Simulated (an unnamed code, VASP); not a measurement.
# Cross-check of TiO2 (Rutile) between VASP and the unnamed code, part 2 of 2

One calculation is typed for both programs; each brings its own data sets. How far apart do they land? The cell is taken from a series of runs on this material, whose earlier steps may have relaxed, scaled, displaced or heated it; both programs get it as it stands.

VASP 6.6.1 and the unnamed code.

So far: The starting structure; VASP: relaxation of cell and atoms, PBEsol.

## Step 3: unnamed code: relaxation of cell and atoms, PBEsol

Level of this step: the unnamed code beside VASP: Kohn-Sham DFT, plane waves, PBEsol (unnamed code).

The unnamed code runs on its PAW soft_1 files.

The same cell, functional and mesh now go to the unnamed code.

Input file input.yaml:

```yaml
crystal:
  lattice:
    - [4.5912977014, 0.0, 0.0]
    - [0.0, 4.5912977014, 0.0]
    - [0.0, 0.0, 2.9392382462]
  atoms:
    - { symbol: Ti, position: [0.0, 0.0, 0.0] }
    - { symbol: Ti, position: [0.5, 0.5, 0.5] }
    - { symbol: O, position: [0.3044008497, 0.3044008497, 0.0] }
    - { symbol: O, position: [0.1955991503, 0.8044008497, 0.5] }
    - { symbol: O, position: [0.6955991503, 0.6955991503, 0.0] }
    - { symbol: O, position: [0.8044008497, 0.1955991503, 0.5] }
kpoints:
  mp_grid: { grid: [6, 6, 8] }
hamiltonian:
  xc: pbesol
  pseudopotentials: { kind: paw, paw: { folder: soft_1 }, xc_functional: pbe }
scf:
  occupations: { method: fixed }
output:
  forces: true
  stress: true
  eigenvalues: true
basis:
  ecutwfc: 600.0
relax:
  adjacent_minimum: "off"
  f_tol: 0.001
  max_steps: 60
  cell: { stress_tol: 0.01 }
```

Launch:

```console
> dft run input.yaml --threads 4 --pin off --max-ram 16384MiB --backend cpu --events-out ev --progress --plain --runs-dir out
```

Numbers of over 12 decimals in the logs are rounded to 6 here.

Output:

```text
Engine: dft, aarch64-unknown-linux-gnu
Pseudopotentials: kind: paw
Pseudopotential: Ti, paw, valence charge 12, recommended cutoff 420 eV (normal), soft_1/Ti.paw
Pseudopotential: O, paw, valence charge 6, recommended cutoff 420 eV (normal), soft_1/O.paw
Functional definition: PBEsol
  exchange = pbesol_x
  correlation = pbesol_c
Crystal: 6 atoms, lattice volume = 61.959 Å³
Basis set: ecut = 600 eV, 2063 PW (Γ), exchange–correlation on 80×80×48 points (8 copies of the dense FFT grid, shifted against one another)
Bands: 30, of which v1, the nominal top of the filled ones, is band 24 counted from 1 (23 counted from 0)
Symmetry: 16 space group operations
Space group: P42/mnm (ITA 136), of the structure as read, at distance tolerance 4.0e-5 Å
k-points: 50 of 288
Non-local potential: Ti, projectors of the file, l = 0: 3, l = 1: 2, l = 2: 3, l = 3: 1
Non-local potential: O, projectors of the file, l = 0: 2, l = 1: 2, l = 2: 1
PAW form: soft (Blöchl's): semilocal exchange-correlation on the pseudo side does not see the compensation charge
PAW frozen core: Ti, regenerated for the run's functional, and the local potential with it (the file was generated under x = pbe(κ = 0.804, μ = 0.219515), c = pbe(β = 0.066725))
PAW frozen core: O, regenerated for the run's functional, and the local potential with it (the file was generated under x = pbe(κ = 0.804, μ = 0.219515), c = pbe(β = 0.066725))
PAW one-centre angular grid: Ti, 590 points (default); XC on 64 Gauss nodes
PAW one-centre angular grid: O, 110 points (default); XC on 64 Gauss nodes
Initial density: superposition of atomic densities (chi_scale 0.1, normalization cell, long waves kept (reshape's long-wave potential 0.00 eV rms))
Initial wavefunctions: pseudopotential atomic-orbital guess
Functional: x = pbesol(κ = 0.804, μ = 0.123457), c = pbesol(β = 0.046)
SCF iter   1: F=—  HF=-7199.779904 eV  |F-HF|=—  |Δ(HF+E_count)|=         —  Δρ=5.54e-2  dr2=1.77e0  ethr=3.10e-3  ⟨swp⟩=3.9  Hψ=4796  notcnv=0  defer=107
preconditioner: auto → Resta (q_TF=auto, 2.615 Å⁻¹)  ε∞=8.6  [insulator: Δε(μ)=1.971 eV  Ē_g=9.661 eV  n_scr=18 (ndim 8)  ℏωp=26.7 eV  f_vac=0.000  ε∞_Penn≈8.6]
SCF iter   2: F=—  HF=-7199.696132 eV  |F-HF|=—  |Δ(HF+E_count)|=   8.38e-2  Δρ=3.37e-2  dr2=5.57e-1  ethr=3.10e-3  ⟨swp⟩=2.9  Hψ=2856  notcnv=0  defer=76
SCF iter   3: F=—  HF=-7199.670558 eV  |F-HF|=—  |Δ(HF+E_count)|=   2.56e-2  Δρ=2.06e-2  dr2=2.79e-1  ethr=1.16e-3  ⟨swp⟩=2.0  Hψ=2212  notcnv=0  defer=101
SCF iter   4: F=—  HF=-7199.639998 eV  |F-HF|=—  |Δ(HF+E_count)|=   3.06e-2  Δρ=4.05e-3  dr2=1.07e-2  ethr=5.81e-4  ⟨swp⟩=2.0  Hψ=2448  notcnv=0  defer=88
SCF iter   5: F=—  HF=-7199.643955 eV  |F-HF|=—  |Δ(HF+E_count)|=   3.96e-3  Δρ=1.46e-3  dr2=1.56e-3  ethr=2.24e-5  ⟨swp⟩=2.4  Hψ=2149  notcnv=0  defer=200
SCF iter   6: F=—  HF=-7199.644500 eV  |F-HF|=—  |Δ(HF+E_count)|=   5.46e-4  Δρ=2.77e-4  dr2=3.92e-5  ethr=3.26e-6  ⟨swp⟩=2.0  Hψ=2117  notcnv=0  defer=200
SCF iter   7: F=—  HF=-7199.644573 eV  |F-HF|=—  |Δ(HF+E_count)|=   7.24e-5  Δρ=5.37e-5  dr2=1.77e-6  ethr=8.18e-8  ⟨swp⟩=2.0  Hψ=2230  notcnv=0  defer=76
SCF iter   8: F=—  HF=-7199.644574 eV  |F-HF|=—  |Δ(HF+E_count)|=   9.46e-7  Δρ=1.53e-5  dr2=1.27e-7  ethr=3.69e-9  ⟨swp⟩=2.5  Hψ=2584  notcnv=0  defer=76
SCF iter   9: F=-7199.644574 eV  HF=-7199.644574 eV  |F-HF|=5.37e-11  |Δ(HF+E_count)|=   1.19e-9  Δρ=1.57e-6  dr2=1.06e-9  ethr=2.08e-10  ⟨swp⟩=8.9  Hψ=6043  notcnv=0
SCF 1 converged in 9 iterations: F = -7199.644574 eV  dr2 = 1.06e-9
  greatest PAW one-centre occupation: 0.999 electrons in one spin orbital (limit 2), on the Ti atom at site 1 (counted from 0), in its partial waves of l = 0
relax step   1: F+E_penalty+E_count = -7199.64457359 eV  Δ(F+E_penalty+E_count) = +0.000e0 eV  max|allowed force component| = 1.876e-3 eV/Å  Δτ_max = 0.0000 Å  P = +0.003 GPa  Ω = 61.959 Å³  (9 SCF iters, dr2 threshold 1.00e-7 eV, accepted)
[...]
relax step   2: F+E_penalty+E_count = -7199.64457405 eV  Δ(F+E_penalty+E_count) = -4.602e-7 eV  max|allowed force component| = 1.427e-3 eV/Å  Δτ_max = 0.0000 Å  P = +0.001 GPa  Ω = 61.961 Å³  energy of the carried Pulay correction = -1.924e-7 eV  (4 SCF iters, dr2 threshold 8.43e-10 eV, accepted)
[...]
relax step   3: F+E_penalty+E_count = -7199.64457452 eV  Δ(F+E_penalty+E_count) = -4.771e-7 eV  max|allowed force component| = 2.217e-4 eV/Å  Δτ_max = 0.0001 Å  P = +0.005 GPa  Ω = 61.962 Å³  energy of the carried Pulay correction = -3.551e-7 eV  (5 SCF iters, dr2 threshold 4.62e-10 eV, accepted)
[...]
relax step   4: F+E_penalty+E_count = -7199.64457692 eV  Δ(F+E_penalty+E_count) = -2.400e-6 eV  max|allowed force component| = 2.200e-4 eV/Å  Δτ_max = 0.0000 Å  P = +0.005 GPa  Ω = 61.962 Å³  stress off target by 6.26e-3 GPa  SCF on the basis re-selected at this cell (its energy is not comparable with the rows above)  (5 SCF iters)
basis re-selected at this cell: Δ(F+E_penalty+E_count) = -2.400e-6 eV, ΔP = +0.000 GPa vs the last step (what re-selecting the basis moved, of the pressure what is left beyond the Pulay correction that the steps carried, after the strain that the cell walked since its last selection, with what the two solves' SCF thresholds leave and, on support functions, any second-order correction that the steps lacked; it is no m [...]
SCF converged after 5 iterations
Free energy (F): -7199.644577 eV
Harris-Foulkes:  -7199.644577 eV  (|F-HF|=1.82e-12)
Internal energy: -7199.644577 eV  (E = F + TS)
E sigma→0 (E₀):  -7199.644577 eV
Fermi energy:    9.034321 eV
--- Per-component energies (eV) ---
  E_band       = -392.858447
  E_kinetic    = 1229.356356
  E_local      = -3180.032657  (includes V_loc(G=0)·N_el)
  E_nonlocal   = 327.365952
  E_hartree    = 1198.536897
  E_xc         = -514.618373
  E_vxc        = -654.662566  (∫ρ·V_xc dr)
  E_paw        = -2657.141380  (= ΣΔE_a)
  E_vpaw       = -511.960080  (= ΣTr[D̂ρ^β])
  E_aug_tail   = 0.000753  (compensation charges beyond the density's cutoff)
  E_ewald      = -3603.532046
  E_core_change = 0.419921  (= ΣΔE_core)
  E_smearing   = -0.000000  (= −TS)
  E_closure    = -0.000000  (closes the sum)
  Σ components = -7199.644577   (vs F -7199.644577, Δ=0.00e0)
--- Forces (eV/Å), atoms counted from 1 ---
  atom   1  Ti     0.00000000    -0.00000000     0.00000000
  atom   2  Ti     0.00000000     0.00000000     0.00000000
  atom   3  O     -0.00021996    -0.00021996     0.00000000
  atom   4  O      0.00021996    -0.00021996     0.00000000
  atom   5  O      0.00021996     0.00021996     0.00000000
  atom   6  O     -0.00021996     0.00021996     0.00000000
  max |Σ_I F_I| component: 3.69e-18 eV/Å
--- Stress (GPa, compression-positive) ---
        0.004896       0.000000       0.000000
        0.000000       0.004896       0.000000
        0.000000       0.000000       0.006257
  P = ⅓ Tr σ = 0.0053 GPa (0.053 kbar)
--- Band table (eV; the first three rows and the last of 50) ---
  k-point 0: bands = [... 20 lower, 8.3647, 8.5922, 8.5922, 9.0343, 10.9066, 11.1852, 11.4818, 11.5783, ... 2 higher]
  k-point 1: bands = [... 20 lower, 7.7155, 8.2754, 8.2754, 8.9584, 11.2934, 11.3445, 11.3751, 11.7778, ... 2 higher]
  k-point 2: bands = [... 20 lower, 7.2401, 7.5302, 7.5302, 8.5689, 11.2854, 11.6138, 11.9176, 12.2152, ... 2 higher]
  k-point 49: bands = [... 20 lower, 7.7315, 7.7315, 8.3624, 8.3624, 11.6595, 11.6595, 12.2747, 12.2747, ... 2 higher]
--- Relaxed structure (3 steps of the walk, 3 accepted, 1 SCFs on fresh bases) ---
  F+E_penalty+E_count = -7199.64457692 eV   max|allowed force component| = 2.200e-4 eV/Å   (the final SCF, on the basis selected at the relaxed cell)
  cell:  # Å, volume = 61.9620 Å³
    - [4.591558, 0.0, 0.0]
    - [0.0, 4.591558, 0.0]
    - [0.0, 0.0, 2.939040]
  atoms:
    - { symbol: Ti, position: [0, 0, 0.0] }
    - { symbol: Ti, position: [0.5, 0.5, 0.5] }
    - { symbol: O, position: [0.304424, 0.304424, 0.0] }
    - { symbol: O, position: [0.195576, 0.804424, 0.5] }
    - { symbol: O, position: [0.695576, 0.695576, 0.0] }
    - { symbol: O, position: [0.804424, 0.195576, 0.5] }
```

It took 8.8 s on 4 threads of Arm Neoverse V1, shared host; peak memory 0.48 GiB.

The column dr2 measures how far the density is from self-consistency, as an energy; F and HF (Harris–Foulkes) agree once it is small.

## Step 4: Comparison

Known differences besides the potentials themselves: fixed occupations in the unnamed code, narrow Gaussian smearing in VASP; the unnamed code makes its cores anew for this functional, VASP keeps those of its PBE data sets; the unnamed code adds a Pulay correction to the stress that steers its cell, VASP none. Total energies have different zeros and are not compared.

The two programs side by side:

```tsv
quantity	unnamed code	VASP	difference
volume (Å³)	61.96	62.06	-0.15 %
edge a after relaxation, in the typed setting (Å)	4.592	4.593	-0.03 %
edge c after relaxation, in the typed setting (Å)	2.939	2.941	-0.08 %
```

## Step 5: What came out

| Item | Value |
| --- | --- |
| difference in volume (relaxation of cell and atoms, PBEsol) | -0.15 % |

The difference in volume is -0.15 % (relaxation of cell and atoms, PBEsol), within the 1.2 % picked in this series as the mark of a large difference, as far as the stopping tolerances let one tell. How closely two codes agree says nothing of how well the functional describes the real material.

[Lines on the potential files, build, host, timing and source positions are cut from VASP's logs without a mark.]

[Logs are printed without paths, hosts, clocks, repeated set-up lines and the standing remarks that a program may print on its own settings, such as how far it seeks lower states.]

[Hosts, paths, dates, database ids (printed as entryN), source tags and the programs' standing remarks are cut or masked in the printed files.]

[VASP runs that did not converge can be left out without a line of their own.]
